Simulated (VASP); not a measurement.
# K2YAgCl6 (Fm-3m) in VASP: notebook

Runs on K2YAgCl6. Level: PBEsol. Tasks: single point, relaxation of cell and atoms.

All numbers are computed with VASP 6.6.1; they aren't measurements. Logs are shortened: lines on timing, memory, paths and dates and some standing lists are left out, and cuts for length are marked.

## Step 1: The cell of the first run

Symmetry: Fm-3m, No. 225, cubic system. Conventional cell: a = 10.474 Å, b = 10.474 Å, c = 10.474 Å, α = 90.00°, β = 90.00°, γ = 90.00°. K (site symmetry -43m) has 12 Cl at 3.70 Å and 4 Ag at 4.54 Å and 4 Y at 4.54 Å within 4.9 Å. Within 3.4 Å of Y (site symmetry m-3m) lie 6 Cl at 2.59 Å. Within 3.5 Å of Ag (site symmetry m-3m) lie 6 Cl at 2.64 Å. Cl (site symmetry 4mm) has 1 Y at 2.59 Å and 1 Ag at 2.64 Å within 3.4 Å.

## Step 2: Single point, PBEsol

Contents of INCAR:

```
  PREC = Accurate
  ENCUT = 520
  EDIFF = 1E-6
  ISMEAR = 0
  SIGMA = 0.02
  LREAL = False
  LASPH = True
  NELM = 100
  ALGO = Normal
  ISIF = 2
  LWAVE = False
  LCHARG = False
  GGA = PS
  NBANDS = 52
```

Contents of KPOINTS:

```
Automatic mesh
0
Gamma
  4 4 4
```

Contents of POSCAR:

```
K2YAgCl6
1.0
    0.0000000000      5.2371910376      5.2371910376
    5.2371910376      0.0000000000      5.2371910376
    5.2371910376      5.2371910376      0.0000000000
K Y Ag Cl
2 1 1 6
Direct
    0.7500000000      0.7500000000      0.7500000000
    0.2500000000      0.2500000000      0.2500000000
    0.5000000000      0.5000000000      0.5000000000
    0.0000000000      0.0000000000      0.0000000000
    0.7475372969      0.2524627031      0.2524627031
    0.2524627031      0.2524627031      0.7475372969
    0.2524627031      0.7475372969      0.7475372969
    0.2524627031      0.7475372969      0.2524627031
    0.7475372969      0.2524627031      0.7475372969
    0.7475372969      0.7475372969      0.2524627031
```

Potentials or basis: VASP PAW PBE potentials, release 64 (K_sv, Y_sv, Ag, Cl).

Run with:

```sh
> cat potpaw_PBE.64/K_sv/POTCAR potpaw_PBE.64/Y_sv/POTCAR potpaw_PBE.64/Ag/POTCAR potpaw_PBE.64/Cl/POTCAR > POTCAR
> mpirun -np 1 vasp_std > vasp.out
```

OUTCAR:

```text
PREC = Accurate
   ENCUT = 520
   EDIFF = 1E-6
   ISMEAR = 0
   LREAL = False
   LASPH = True
   NELM = 100
   ISIF = 2
   GGA = PS

 ion  position               nearest neighbor table
   1  0.750  0.750  0.750-
   2  0.250  0.250  0.250-
   3  0.500  0.500  0.500-   5 2.59   6 2.59   7 2.59   8 2.59   9 2.59  10 2.59
   4  0.000  0.000  0.000-   5 2.64   6 2.64   7 2.64   8 2.64   9 2.64  10 2.64
   5  0.748  0.252  0.252-   3 2.59   4 2.64
   6  0.252  0.252  0.748-   3 2.59   4 2.64
   7  0.252  0.748  0.748-   3 2.59   4 2.64
   8  0.252  0.748  0.252-   3 2.59   4 2.64
   9  0.748  0.252  0.748-   3 2.59   4 2.64
  10  0.748  0.748  0.252-   3 2.59   4 2.64

  LATTYP: Found a face centered cubic cell.
 ALAT       =    10.4743820752

  Lattice vectors:

 A1 = (   0.0000000000,   5.2371910376,   5.2371910376)
 A2 = (   5.2371910376,   0.0000000000,   5.2371910376)
 A3 = (   5.2371910376,   5.2371910376,   0.0000000000)

Analysis of symmetry for initial positions (statically):
=====================================================================
 Subroutine PRICEL returns:
 Original cell was already a primitive cell.

 Routine SETGRP: Setting up the symmetry group for a
 face centered cubic supercell.

 Subroutine GETGRP returns: Found 48 space group operations
 (whereof 48 operations were pure point group operations)
 out of a pool of 48 trial point group operations.

The static configuration has the point symmetry O_h .

Analysis of symmetry for dynamics (positions and initial velocities):
=====================================================================
 Subroutine PRICEL returns:
 Original cell was already a primitive cell.

 Routine SETGRP: Setting up the symmetry group for a
 face centered cubic supercell.

 Subroutine GETGRP returns: Found 48 space group operations
 (whereof 48 operations were pure point group operations)
 out of a pool of 48 trial point group operations.

The dynamic configuration has the point symmetry O_h .

 Subroutine INISYM returns: Found 48 space group operations
 (whereof 48 operations are pure point group operations),
 and found     1 'primitive' translations

----------------------------------------------------------------------------------------

                                     Primitive cell

  volume of cell :     287.2931

  direct lattice vectors                    reciprocal lattice vectors
     0.000000000  5.237191038  5.237191038    -0.095471026  0.095471026  0.095471026
     5.237191038  0.000000000  5.237191038     0.095471026 -0.095471026  0.095471026
     5.237191038  5.237191038  0.000000000     0.095471026  0.095471026 -0.095471026

  length of vectors
     7.406506594  7.406506594  7.406506594     0.165360667  0.165360667  0.165360667

  position of ions in fractional coordinates (direct lattice)
     0.750000000  0.750000000  0.750000000
     0.250000000  0.250000000  0.250000000
     0.500000000  0.500000000  0.500000000
     0.000000000  0.000000000  0.000000000
     0.747537297  0.252462703  0.252462703
     0.252462703  0.252462703  0.747537297
     0.252462703  0.747537297  0.747537297
     0.252462703  0.747537297  0.252462703
     0.747537297  0.252462703  0.747537297
     0.747537297  0.747537297  0.252462703

  ion indices of the primitive-cell ions
   primitive index   ion index
                 1           1
                 2           2
                 3           3
                 4           4
                 5           5
                 6           6
                 7           7
                 8           8
                 9           9
                10          10

----------------------------------------------------------------------------------------

 KPOINTS: Automatic mesh

Automatic generation of k-mesh.
 Grid dimensions read from file:
 generate k-points for:    4    4    4

 Generating k-lattice:

  Cartesian coordinates                     Fractional coordinates (reciprocal lattice)
    -0.023867756  0.023867756  0.023867756     0.250000000  0.000000000  0.000000000
     0.023867756 -0.023867756  0.023867756     0.000000000  0.250000000  0.000000000
     0.023867756  0.023867756 -0.023867756     0.000000000  0.000000000  0.250000000

  Length of vectors
     0.041340167  0.041340167  0.041340167

  Shift w.r.t. Gamma in fractional coordinates (k-lattice)
     0.000000000  0.000000000  0.000000000

 Subroutine IBZKPT returns following result:
 ===========================================

 Found      8 irreducible k-points:

 Following reciprocal coordinates:
            Coordinates               Weight
  0.000000  0.000000  0.000000      1.000000
  0.250000  0.000000  0.000000      8.000000
  0.500000  0.000000  0.000000      4.000000
  0.250000  0.250000  0.000000      6.000000
  0.500000  0.250000  0.000000     24.000000
 -0.250000  0.250000  0.000000     12.000000
  0.500000  0.500000  0.000000      3.000000
 -0.250000  0.500000  0.250000      6.000000
   k-points           NKPTS =      8   k-points in BZ     NKDIM =      8   number of bands    NBANDS=     52
   number of dos      NEDOS =    301   number of ions     NIONS =     10
   total plane-waves  NPLWV = 175616
   dimension x,y,z NGX =    56 NGY =   56 NGZ =   56
   dimension x,y,z NGXF=   112 NGYF=  112 NGZF=  112
   ions per type =               2   1   1   6
   NGX,Y,Z   is equivalent  to a cutoff of  12.57, 12.57, 12.57 a.u.
   NGXF,Y,Z  is equivalent  to a cutoff of  25.14, 25.14, 25.14 a.u.
 SYSTEM =  unknown system
   PREC   = accura    normal or accurate (medium, high low for compatibility)
   ISTART =      0    job   : 0-new  1-cont  2-samecut
   ICHARG =      2    charge: 1-file 2-atom 10-const
   ISPIN  =      1    spin polarized calculation?
   LNONCOLLINEAR =      F non collinear calculations
   LSORBIT =      F    spin-orbit coupling
   LASPH  =      T    aspherical Exc in radial PAW
   ENCUT  =  520.0 eV  38.22 Ry    6.18 a.u.  13.77 13.77 13.77*2*pi/ulx,y,z
   NELM   =    100;   NELMIN=  2; NELMDL= -5     # of ELM steps
   EDIFF  = 0.1E-05   stopping-criterion for ELM
   LREAL  =      F    real-space projection
   EDIFFG = 0.1E-04   stopping-criterion for IOM
   NSW    =      0    number of steps for IOM
   IBRION =     -1    ionic relax: 0-MD 1-quasi-New 2-CG
   NFREE  =      0    steps in history (QN), initial steepest desc. (CG)
   ISIF   =      2    stress and relaxation
   ISYM   =      2    0-nonsym 1-usesym 2-fastsym
   POTIM  = 0.5000    time-step for ionic-motion
   TEBEG  =    0.0;   TEEND  =   0.0 temperature during run
   PSTRESS=    0.0 pullay stress
   NELECT =      82.0000    total number of electrons
   NUPDOWN=      -1.0000    fix difference up-down
   EMIN   =  10.00;   EMAX   =-10.00  energy-range for DOS
   EFERMI =   0.00;   METHOD = LEGACY
   ISMEAR =     0;   SIGMA  =   0.02  broadening in eV -4-tet -1-fermi 0-gaus
   EFERMI_NEDOS =   21; number of points for ismear=-14 and -15
   IALGO  =     38    algorithm
   IMIX   =      4    mixing-type and parameters
     AMIX     =   0.40;   BMIX     =  1.00
     AMIX_MAG =   1.60;   BMIX_MAG =  1.00
  volume/ion in A,a.u.               =      28.73       193.87
  Fermi-wavevector in a.u.,A,eV,Ry     =   1.077882  2.036901 15.807638  1.161829
  Thomas-Fermi vector in A             =   2.213805
   LORBIT       =      0    0 simple, 1 ext, 2 COOP (PROOUT), +10 PAW based schemes
   GGA     = PS    functional components
   LHFCALC =     F    Hartree Fock is set to
   AEXX    =    0.0000 exact exchange contribution
   IVDW    =     0    specifies the selected vdW correction
   LEPSILON=     F    determine dielectric tensor
   LRPA    =     F    only Hartree local field effects (RPA)
 non-spin polarized calculation
 Gauss-broadening in eV      SIGMA  =   0.02
  energy-cutoff  :      520.00
  volume of cell :      287.29
 maximum number of plane-waves:      7799
   NGX = 27   NGY = 27   NGZ = 27

 number of electron      81.9999996 magnetization

 Free energy of the ion-electron system (eV)
  ---------------------------------------------------
  ext. energy  EPLUGINS =         0.00000000
  ---------------------------------------------------
  free energy    TOTEN  =       -42.03027818 eV

  energy without entropy =      -42.03027818  energy(sigma->0) =      -42.03027818

 E-fermi :   0.7946     XC(G=0):  -8.2430

 val. band max:        0.6291470444   @ k =   0.5000   0.0000   0.0000
 cond. band min:       4.0193803838   @ k =   0.0000   0.0000   0.0000
 fundamental gap:      3.3902333395
 Fermi energy:         0.7945886138

 k-point     1 :       0.0000    0.0000    0.0000
  band No.  band energies     occupation
      1     -40.8040      2.00000
      2     -28.6032      2.00000
      3     -28.6023      2.00000
      4     -20.9533      2.00000
      5     -20.9533      2.00000
      6     -20.9533      2.00000
[... 44 lines left out ...]
     51       6.6465      0.00000
     52       6.6465      0.00000

 k-point     2 :       0.2500    0.0000    0.0000
  band No.  band energies     occupation
      1     -40.8040      2.00000
      2     -28.6030      2.00000
      3     -28.6025      2.00000
      4     -20.9535      2.00000
      5     -20.9533      2.00000
      6     -20.9533      2.00000
[... 44 lines left out ...]
     51       6.7892      0.00000
     52       6.8857      0.00000
[... 273 lines left out ...]
     51       7.6411      0.00000
     52       7.8312      0.00000

 k-point     8 :      -0.2500    0.5000    0.2500
  band No.  band energies     occupation
      1     -40.8040      2.00000
      2     -28.6027      2.00000
      3     -28.6027      2.00000
      4     -20.9535      2.00000
      5     -20.9534      2.00000
      6     -20.9534      2.00000
[... 44 lines left out ...]
     51       7.9647      0.00000
     52       7.9682      0.00000

------------------------ aborting loop because EDIFF is reached ----------------------------------------

  FORCE on cell =-STRESS in cart. coord.  units (eV):
  Direction    XX          YY          ZZ          XY          YZ          ZX
  --------------------------------------------------------------------------------------
  -------------------------------------------------------------------------------------
  Total       -0.0825180     -0.0825180     -0.0825180      0.0000000      0.0000000      0.0000000
  in kB       -0.4601869     -0.4601869     -0.4601869      0.0000000      0.0000000      0.0000000
  external PRESSURE =      -0.4601869 kB  Pullay stress =       0.0000000 kB

 VOLUME and BASIS-vectors are now :
 -----------------------------------------------------------------------------
  energy-cutoff  :      520.00
  volume of cell :      287.29
      direct lattice vectors                 reciprocal lattice vectors
     0.000000000  5.237191038  5.237191038    -0.095471026  0.095471026  0.095471026
     5.237191038  0.000000000  5.237191038     0.095471026 -0.095471026  0.095471026
     5.237191038  5.237191038  0.000000000     0.095471026  0.095471026 -0.095471026

 POSITION                                       TOTAL-FORCE (eV/Angst)
 -----------------------------------------------------------------------------------
      7.85579      7.85579      7.85579         0.000000      0.000000     -0.000000
      2.61860      2.61860      2.61860         0.000000      0.000000      0.000000
      5.23719      5.23719      5.23719         0.000000      0.000000      0.000000
      0.00000      0.00000      0.00000         0.000000      0.000000      0.000000
      2.64439      5.23719      5.23719        -0.000997      0.000000      0.000000
      5.23719      5.23719      2.64439         0.000000      0.000000     -0.000997
      7.82999      5.23719      5.23719         0.000997      0.000000      0.000000
      5.23719      2.64439      5.23719         0.000000     -0.000997      0.000000
      5.23719      7.82999      5.23719         0.000000      0.000997      0.000000
      5.23719      5.23719      7.82999         0.000000      0.000000      0.000997
 -----------------------------------------------------------------------------------
    total drift:                               -0.000000     -0.000000      0.000000

  FREE ENERGIE OF THE ION-ELECTRON SYSTEM (eV)
  ---------------------------------------------------
  free  energy   TOTEN  =       -42.0302781831 eV

  energy  without entropy=      -42.0302781831  energy(sigma->0) =      -42.03027818
```

Run time: 1.7 min. Hardware: 1 thread of Intel Xeon 6975P-C (Granite Rapids), shared host; peak memory 0.51 GiB.

Results:

```
Free energy            : -42.0303 eV
Pressure               : 0.0 GPa
Band gap on the k mesh : 3.39 eV (least direct gap 3.90 eV)
```

Caveat: the PAW data sets were made with another functional, which shifts forces and pressure a little. A k mesh can miss the band edges.

## Step 3: Single point, PBEsol

Contents of INCAR:

```
SYSTEM = K2YAgCl6
  PREC = Accurate
  ENCUT = 520
  EDIFF = 1E-7
  ISMEAR = 0
  SIGMA = 0.05
  LREAL = .FALSE.
  LASPH = .TRUE.
  NELM = 60
  ALGO = Normal
  ISIF = 2
  LWAVE = .FALSE.
  LCHARG = .FALSE.
  GGA = PS
  NBANDS = 52
```

Contents of KPOINTS:

```
regular mesh
0
G
  4 4 4
  0 0 0
```

POSCAR is that of step 2.

Potentials or basis: VASP PAW PBE potentials, release 64 (K_sv, Y_sv, Ag, Cl).

Run with:

```sh
> cat potpaw_PBE.64/K_sv/POTCAR potpaw_PBE.64/Y_sv/POTCAR potpaw_PBE.64/Ag/POTCAR potpaw_PBE.64/Cl/POTCAR > POTCAR
> mpirun -np 1 vasp_std > vasp.out
```

It took 1.7 min on 1 thread of Intel Xeon 6975P-C (Granite Rapids), shared host; peak memory 0.5 GiB.

The run converged. Its results:

```
Free energy            : -42.0303 eV
Pressure               : 0.0 GPa
Band gap on the k mesh : 3.39 eV (least direct gap 3.90 eV)
```

Levels at points of the mesh, in eV from the valence-band top:
```tsv
k point	band 38	band 39	band 40	band 41	band 42	band 43	band 44	band 45
(0.00, 0.00, 0.00)	-1.24	-1.24	-0.53	-0.53	3.39	3.98	3.98	3.98
(0.50, 0.00, 0.00)	-1.27	-1.27	0.00	0.00	3.90	4.12	4.12	4.99
(0.50, 0.50, 0.00)	-1.04	-1.04	-0.65	-0.54	3.82	4.06	4.40	4.40
```

Caveat: the PAW data sets were made with another functional, which shifts forces and pressure a little.

## Step 4: Relaxation of cell and atoms, PBEsol

This run uses another cell than the first one, of 30.83 Å³/atom.

Contents of INCAR:

```
SYSTEM = K2YAgCl6
PREC     = Accurate       ! precision mode
ENCUT    = 600            ! plane-wave cutoff, eV
EDIFF    = 1E-6           ! SCF threshold, eV
ISMEAR   = 0              ! smearing method
SIGMA    = 0.02           ! smearing width, eV
LREAL    = .FALSE.        ! projectors in reciprocal space
LASPH    = .TRUE.         ! aspherical terms in the spheres
NELM     = 80             ! most SCF steps
ALGO     = Normal         ! electronic algorithm
ISIF     = 3              ! what is computed and relaxed
LWAVE    = .FALSE.        ! write WAVECAR
LCHARG   = .FALSE.        ! write CHGCAR
GGA      = PS             ! functional
IBRION   = 2              ! ionic algorithm
NSW      = 100            ! ionic steps
EDIFFG   = -0.005         ! ionic threshold
```

KPOINTS is that of step 3.

Contents of POSCAR:

```
K2YAgCl6
1.0
    0.0000000000      5.3617740000      5.3617740000
    5.3617740000      0.0000000000      5.3617740000
    5.3617740000      5.3617740000      0.0000000000
K Y Ag Cl
2 1 1 6
Direct
    0.7500000000      0.7500000000      0.7500000000
    0.2500000000      0.2500000000      0.2500000000
    0.5000000000      0.5000000000      0.5000000000
    0.0000000000      0.0000000000      0.0000000000
    0.7454000000      0.2546000000      0.2546000000
    0.2546000000      0.2546000000      0.7454000000
    0.2546000000      0.7454000000      0.7454000000
    0.2546000000      0.7454000000      0.2546000000
    0.7454000000      0.2546000000      0.7454000000
    0.7454000000      0.7454000000      0.2546000000
```

Run with:

```sh
> cat potpaw_PBE.64/K_sv/POTCAR potpaw_PBE.64/Y_sv/POTCAR potpaw_PBE.64/Ag/POTCAR potpaw_PBE.64/Cl/POTCAR > POTCAR
> mpirun -np 1 vasp_std > vasp.out
```

Run time: 11 min. Hardware: 1 thread of Intel Xeon 6975P-C (Granite Rapids), shared host; peak memory 0.74 GiB.

The run converged. Its results:

| Quantity | Value |
| --- | --- |
| Free energy | -42.0333 eV |
| Relaxed volume | 28.73 Å³/atom |
| Relaxed cell | a = 7.407 Å, b = 7.407 Å, c = 7.407 Å, α = 60.00°, β = 60.00°, γ = 60.00° |
| Space group after relaxing (to 0.1 Å) | Fm-3m (No. 225) |
| Energy gained by relaxing | 12.4 meV/atom |
| Ionic steps | 7 |
| Pressure after relaxing | 0.0 GPa |
| Band gap on the k mesh | 3.39 eV (least direct gap 3.90 eV) |

Step by step:
```csv
step,energy change (eV),largest force (eV/Å),pressure (GPa),volume (Å³)
1,0.0000,0.0231,-1.77,308.29
2,-0.1025,0.2002,-0.36,293.30
3,-0.1058,0.2498,-0.03,290.33
4,-0.1199,0.1230,-0.01,288.58
5,-0.1241,0.0001,0.03,286.93
6,-0.1241,0.0056,0.03,287.00
7,-0.1242,0.0004,-0.01,287.35
```

Final structure:
```xyz
10
Lattice="0.0000 5.2375 5.2375 5.2375 0.0000 5.2375 5.2375 5.2375 0.0000" Properties=species:S:1:pos:R:3 pbc="T T T"
K     7.8563    7.8563    7.8563
K     2.6188    2.6188    2.6188
Y     5.2375    5.2375    5.2375
Ag    5.2375    0.0000    5.2375
Cl    2.6445    5.2375    5.2375
Cl    5.2375    5.2375    2.6445
Cl    7.8305    5.2375    5.2375
Cl    5.2375    2.6445    5.2375
Cl    5.2375    7.8305    5.2375
Cl    5.2375    5.2375    7.8305
```

Levels at points of the mesh, in eV from the valence-band top:
| k point | band 39 | band 40 | band 41 | band 42 | band 43 | band 44 |
| --- | --- | --- | --- | --- | --- | --- |
| (0.00, 0.00, 0.00) | -1.24 | -0.53 | -0.53 | 3.39 | 3.98 | 3.98 |
| (0.50, 0.00, 0.00) | -1.27 | 0.00 | 0.00 | 3.90 | 4.12 | 4.12 |
| (0.50, 0.50, 0.00) | -1.04 | -0.65 | -0.54 | 3.82 | 4.06 | 4.40 |

Caveat: the PAW data sets were made with another functional, which shifts forces and pressure a little.

## Step 5: The runs side by side

```tsv
task	cell	cutoff (eV)	smearing	gap on the mesh (eV)	pressure (GPa)
single point	a = 7.407 Å, angles 60.0°, 10 atoms, atomic positions A	520	gaussian 0.02 eV	3.39	0.0
single point	a = 7.407 Å, angles 60.0°, 10 atoms, atomic positions A	520	gaussian 0.05 eV	3.39	0.0
relaxation of cell and atoms	relaxed from a = 7.583 Å, angles 60.0°, 10 atoms, atomic positions B	600	gaussian 0.02 eV	3.39	0.0
```

Alike in all rows: level PBEsol; potentials or basis VASP PAW PBE potentials, release 64 (K_sv, Y_sv, Ag, Cl); no spin polarisation; k mesh 4 × 4 × 4.

Caveats: the PAW data sets were made with another functional, which shifts forces and pressure a little.

Total energies depend on the potentials used, so only differences within one code and one set of settings carry meaning.
